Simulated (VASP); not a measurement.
# ThSeO (P4/nmm) in VASP: single point with PBEsol

Aim: the single point of ThSeO with PBEsol.

All numbers are computed with VASP 6.6.1; they aren't measurements. Logs are shortened: lines on timing, memory, paths and dates and some standing lists are left out, and cuts for length are marked.

### 1 The cell of the first run

The structure is tetragonal, space group P4/nmm (No. 129). Conventional cell: a = 4.038 Å, b = 4.038 Å, c = 7.030 Å, α = 90.00°, β = 90.00°, γ = 90.00°. Th (site symmetry 4mm) has 4 O at 2.38 Å and 5 Se at 3.15 to 3.16 Å within 3.2 Å. Within 4.1 Å of Se (site symmetry 4mm) lie 6 Th at 3.15 to 3.87 Å and 4 O at 3.29 Å and 8 Se at 3.39 to 4.04 Å. Within 3.1 Å of O (site symmetry -4m2) lie 4 Th at 2.38 Å and 4 O at 2.86 Å.

### 2 Single point, PBEsol

INCAR

```
SYSTEM = ThSeO
PREC = Accurate
ENCUT = 600
EDIFF = 1E-6
ISMEAR = 0
SIGMA = 0.01
LREAL = .FALSE.
LASPH = .TRUE.
NELM = 200
ALGO = Normal
ISIF = 2
LWAVE = .FALSE.
LCHARG = .FALSE.
GGA = PS
NBANDS = 33
GGA_COMPAT = .FALSE.
LMAXMIX = 6
```

KPOINTS

```
regular mesh
0
G
  6 6 4
  0 0 0
```

POSCAR

```
ThSeO
1.0
    4.0380000000      0.0000000000      0.0000000000
    0.0000000000      4.0380000000      0.0000000000
    0.0000000000      0.0000000000      7.0300000000
Th Se O
2 2 2
Direct
    0.0000000000      0.5000000000      0.1800000000
    0.5000000000      0.0000000000      0.8200000000
    0.0000000000      0.5000000000      0.6300000000
    0.5000000000      0.0000000000      0.3700000000
    0.0000000000      0.0000000000      0.0000000000
    0.5000000000      0.5000000000      0.0000000000
```

Potentials or basis: VASP PAW PBE potentials, release 64 (Th, Se, O).

The run is started by

```
cat potpaw_PBE.64/Th/POTCAR potpaw_PBE.64/Se/POTCAR potpaw_PBE.64/O/POTCAR > POTCAR
mpirun -np 1 vasp_std > vasp.out
```

OUTCAR:

```text
SYSTEM = ThSeO
   PREC = Accurate
   ENCUT = 600
   EDIFF = 1E-6
   ISMEAR = 0
   LREAL = .FALSE.
   LASPH = .TRUE.
   NELM = 200
   ISIF = 2
   GGA = PS

 ion  position               nearest neighbor table
   1  0.000  0.500  0.180-   5 2.38   6 2.38   5 2.38   6 2.38   4 3.15   4 3.15   4 3.15   4 3.15
                             3 3.16
   2  0.500  0.000  0.820-   5 2.38   6 2.38   6 2.38   5 2.38   3 3.15   3 3.15   3 3.15   3 3.15
                             4 3.16
   3  0.000  0.500  0.630-   2 3.15   2 3.15   2 3.15   2 3.15   1 3.16
   4  0.500  0.000  0.370-   1 3.15   1 3.15   1 3.15   1 3.15   2 3.16
   5  0.000  0.000  0.000-   1 2.38   2 2.38   1 2.38   2 2.38
   6  0.500  0.500  0.000-   1 2.38   2 2.38   2 2.38   1 2.38

  LATTYP: Found a simple tetragonal cell.
 ALAT       =     4.0380000000
 C/A-ratio  =     1.7409608717

  Lattice vectors:

 A1 = (   4.0380000000,   0.0000000000,   0.0000000000)
 A2 = (   0.0000000000,   4.0380000000,   0.0000000000)
 A3 = (   0.0000000000,   0.0000000000,   7.0300000000)

Analysis of symmetry for initial positions (statically):
=====================================================================
 Subroutine PRICEL returns:
 Original cell was already a primitive cell.

 Routine SETGRP: Setting up the symmetry group for a
 simple tetragonal supercell.

 Subroutine GETGRP returns: Found 16 space group operations
 (whereof  8 operations were pure point group operations)
 out of a pool of 16 trial point group operations.

The static configuration has the point symmetry D_2d.
 The point group associated with its full space group is D_4h.

Analysis of symmetry for dynamics (positions and initial velocities):
=====================================================================
 Subroutine PRICEL returns:
 Original cell was already a primitive cell.

 Routine SETGRP: Setting up the symmetry group for a
 simple tetragonal supercell.

 Subroutine GETGRP returns: Found 16 space group operations
 (whereof  8 operations were pure point group operations)
 out of a pool of 16 trial point group operations.

The dynamic configuration has the point symmetry D_2d.
 The point group associated with its full space group is D_4h.

 Subroutine INISYM returns: Found 16 space group operations
 (whereof  8 operations are pure point group operations),
 and found     1 'primitive' translations

----------------------------------------------------------------------------------------

                                     Primitive cell

  volume of cell :     114.6273

  direct lattice vectors                    reciprocal lattice vectors
     4.038000000  0.000000000  0.000000000     0.247647350  0.000000000  0.000000000
     0.000000000  4.038000000  0.000000000     0.000000000  0.247647350  0.000000000
     0.000000000  0.000000000  7.030000000     0.000000000  0.000000000  0.142247511

  length of vectors
     4.038000000  4.038000000  7.030000000     0.247647350  0.247647350  0.142247511

  position of ions in fractional coordinates (direct lattice)
     0.000000000  0.500000000  0.180000000
     0.500000000  0.000000000  0.820000000
     0.000000000  0.500000000  0.630000000
     0.500000000  0.000000000  0.370000000
     0.000000000  0.000000000  0.000000000
     0.500000000  0.500000000  0.000000000

  ion indices of the primitive-cell ions
   primitive index   ion index
                 1           1
                 2           2
                 3           3
                 4           4
                 5           5
                 6           6

----------------------------------------------------------------------------------------

 KPOINTS: regular mesh

Automatic generation of k-mesh.
 Grid dimensions read from file:
 generate k-points for:    6    6    4

 Generating k-lattice:

  Cartesian coordinates                     Fractional coordinates (reciprocal lattice)
     0.041274558  0.000000000  0.000000000     0.166666667  0.000000000  0.000000000
     0.000000000  0.041274558  0.000000000     0.000000000  0.166666667  0.000000000
     0.000000000  0.000000000  0.035561878     0.000000000  0.000000000  0.250000000

  Length of vectors
     0.041274558  0.041274558  0.035561878

  Shift w.r.t. Gamma in fractional coordinates (k-lattice)
     0.000000000  0.000000000  0.000000000

 Subroutine IBZKPT returns following result:
 ===========================================

 Found     30 irreducible k-points:

 Following reciprocal coordinates:
            Coordinates               Weight
  0.000000  0.000000  0.000000      1.000000
  0.166667  0.000000  0.000000      4.000000
  0.333333  0.000000  0.000000      4.000000
  0.500000  0.000000  0.000000      2.000000
  0.166667  0.166667  0.000000      4.000000
  0.333333  0.166667  0.000000      8.000000
[... 16 lines left out ...]
  0.333333  0.000000  0.500000      4.000000
  0.500000  0.000000  0.500000      2.000000
 [... further k-points ...]
   k-points           NKPTS =     30   k-points in BZ     NKDIM =     30   number of bands    NBANDS=     33
   number of dos      NEDOS =    301   number of ions     NIONS =      6
   total plane-waves  NPLWV =  57344
   dimension x,y,z NGX =    32 NGY =   32 NGZ =   56
   dimension x,y,z NGXF=    64 NGYF=   64 NGZF=  112
   ions per type =               2   2   2
   NGX,Y,Z   is equivalent  to a cutoff of  13.17, 13.17, 13.24 a.u.
   NGXF,Y,Z  is equivalent  to a cutoff of  26.35, 26.35, 26.49 a.u.
 SYSTEM =  ThSeO
   PREC   = accura    normal or accurate (medium, high low for compatibility)
   ISTART =      0    job   : 0-new  1-cont  2-samecut
   ICHARG =      2    charge: 1-file 2-atom 10-const
   ISPIN  =      1    spin polarized calculation?
   LNONCOLLINEAR =      F non collinear calculations
   LSORBIT =      F    spin-orbit coupling
   LASPH  =      T    aspherical Exc in radial PAW
   ENCUT  =  600.0 eV  44.10 Ry    6.64 a.u.   8.06  8.06 14.04*2*pi/ulx,y,z
   NELM   =    200;   NELMIN=  2; NELMDL= -5     # of ELM steps
   EDIFF  = 0.1E-05   stopping-criterion for ELM
   LREAL  =      F    real-space projection
   EDIFFG = 0.1E-04   stopping-criterion for IOM
   NSW    =      0    number of steps for IOM
   IBRION =     -1    ionic relax: 0-MD 1-quasi-New 2-CG
   NFREE  =      0    steps in history (QN), initial steepest desc. (CG)
   ISIF   =      2    stress and relaxation
   ISYM   =      2    0-nonsym 1-usesym 2-fastsym
   POTIM  = 0.5000    time-step for ionic-motion
   TEBEG  =    0.0;   TEEND  =   0.0 temperature during run
   PSTRESS=    0.0 pullay stress
   NELECT =      48.0000    total number of electrons
   NUPDOWN=      -1.0000    fix difference up-down
   EMIN   =  10.00;   EMAX   =-10.00  energy-range for DOS
   EFERMI =   0.00;   METHOD = LEGACY
   ISMEAR =     0;   SIGMA  =   0.01  broadening in eV -4-tet -1-fermi 0-gaus
   EFERMI_NEDOS =   21; number of points for ismear=-14 and -15
   IALGO  =     38    algorithm
   IMIX   =      4    mixing-type and parameters
     AMIX     =   0.40;   BMIX     =  1.00
     AMIX_MAG =   1.60;   BMIX_MAG =  1.00
  volume/ion in A,a.u.               =      19.10       128.92
  Fermi-wavevector in a.u.,A,eV,Ry     =   1.224783  2.314505 20.410020  1.500094
  Thomas-Fermi vector in A             =   2.359845
   LORBIT       =      0    0 simple, 1 ext, 2 COOP (PROOUT), +10 PAW based schemes
   GGA     = PS    functional components
   LHFCALC =     F    Hartree Fock is set to
   AEXX    =    0.0000 exact exchange contribution
   IVDW    =     0    specifies the selected vdW correction
   LEPSILON=     F    determine dielectric tensor
   LRPA    =     F    only Hartree local field effects (RPA)
 non-spin polarized calculation
 Gauss-broadening in eV      SIGMA  =   0.01
  energy-cutoff  :      600.00
  volume of cell :      114.63
 maximum number of plane-waves:      3872
   NGX = 17   NGY = 17   NGZ = 29

 number of electron      48.0000008 magnetization

 Free energy of the ion-electron system (eV)
  ---------------------------------------------------
  ext. energy  EPLUGINS =         0.00000000
  ---------------------------------------------------
  free energy    TOTEN  =       -52.09445240 eV

  energy without entropy =      -52.09445240  energy(sigma->0) =      -52.09445240

 E-fermi :   6.5872     XC(G=0): -11.0639

 val. band max:        6.5246308289   @ k =   0.0000   0.0000   0.0000
 cond. band min:       7.1934169668   @ k =   0.0000   0.0000   0.0000
 fundamental gap:      0.6687861379
 Fermi energy:         6.5872278523

 k-point     1 :       0.0000    0.0000    0.0000
  band No.  band energies     occupation
      1     -32.8174      2.00000
      2     -32.7068      2.00000
      3     -14.2721      2.00000
      4     -12.5060      2.00000
      5     -11.0139      2.00000
      6     -11.0139      2.00000
[... 25 lines left out ...]
     32       9.3735      0.00000
     33       9.4986      0.00000

 k-point     2 :       0.1667    0.0000    0.0000
  band No.  band energies     occupation
      1     -32.8036      2.00000
      2     -32.7077      2.00000
      3     -14.2918      2.00000
      4     -13.0260      2.00000
      5     -10.9632      2.00000
      6     -10.7317      2.00000
[... 25 lines left out ...]
     32       9.3961      0.00000
     33       9.4603      0.00000
[... 754 lines left out ...]
     32       9.4620      0.00000
     33       9.5067      0.00000

 k-point    24 :       0.5000    0.0000    0.5000
  band No.  band energies     occupation
      1     -32.7363      2.00000
      2     -32.7363      2.00000
      3     -14.1918      2.00000
      4     -14.1918      2.00000
      5     -10.6823      2.00000
      6     -10.6823      2.00000
[... 25 lines left out ...]
     32       9.3814      0.00000
     33       9.5954      0.00000

 [... further k-points ...]

------------------------ aborting loop because EDIFF is reached ----------------------------------------

  FORCE on cell =-STRESS in cart. coord.  units (eV):
  Direction    XX          YY          ZZ          XY          YZ          ZX
  --------------------------------------------------------------------------------------
  -------------------------------------------------------------------------------------
  Total       -1.6971585     -1.6971585     -0.9855084      0.0000000      0.0000000      0.0000000
  in kB      -23.7216580    -23.7216580    -13.7747258      0.0000000      0.0000000      0.0000000
  external PRESSURE =     -20.4060139 kB  Pullay stress =       0.0000000 kB

 VOLUME and BASIS-vectors are now :
 -----------------------------------------------------------------------------
  energy-cutoff  :      600.00
  volume of cell :      114.63
      direct lattice vectors                 reciprocal lattice vectors
     4.038000000  0.000000000  0.000000000     0.247647350  0.000000000  0.000000000
     0.000000000  4.038000000  0.000000000     0.000000000  0.247647350  0.000000000
     0.000000000  0.000000000  7.030000000     0.000000000  0.000000000  0.142247511

 POSITION                                       TOTAL-FORCE (eV/Angst)
 -----------------------------------------------------------------------------------
      0.00000      2.01900      1.26540         0.000000     -0.000000      1.163944
      2.01900      0.00000      5.76460         0.000000     -0.000000     -1.163944
      0.00000      2.01900      4.42890         0.000000     -0.000000      0.498238
      2.01900      0.00000      2.60110        -0.000000     -0.000000     -0.498238
      0.00000      0.00000      0.00000         0.000000     -0.000000      0.000000
      2.01900      2.01900      0.00000         0.000000      0.000000      0.000000
 -----------------------------------------------------------------------------------
    total drift:                                0.000000     -0.000000     -0.000000

  FREE ENERGIE OF THE ION-ELECTRON SYSTEM (eV)
  ---------------------------------------------------
  free  energy   TOTEN  =       -52.0944524028 eV

  energy  without entropy=      -52.0944524028  energy(sigma->0) =      -52.09445240
```

It took 5.4 min on 1 thread of Intel Xeon 8259CL, shared host; peak memory 0.33 GiB.

Results:

| Quantity | Value |
| --- | --- |
| Free energy | -52.0945 eV |
| Pressure | -2.0 GPa |
| Largest force | 1.164 eV/Å |
| Band gap on the k mesh | 0.67 eV |

Forces on the atoms (eV/Å):
```
Th   0.000  0.000  1.164
Th   0.000  0.000 -1.164
Se   0.000  0.000  0.498
Se   0.000  0.000 -0.498
O    0.000  0.000  0.000
O    0.000  0.000  0.000
```

Stress tensor (GPa, compression positive):
```
-2.37  0.00  0.00
 0.00 -2.37  0.00
 0.00  0.00 -1.38
```

Caveat: the PAW data sets were made with another functional, which shifts forces and pressure a little; spin-orbit coupling is left out, which moves the levels of the heavy elements. As with any semilocal functional, this PBEsol gap is likely too small.
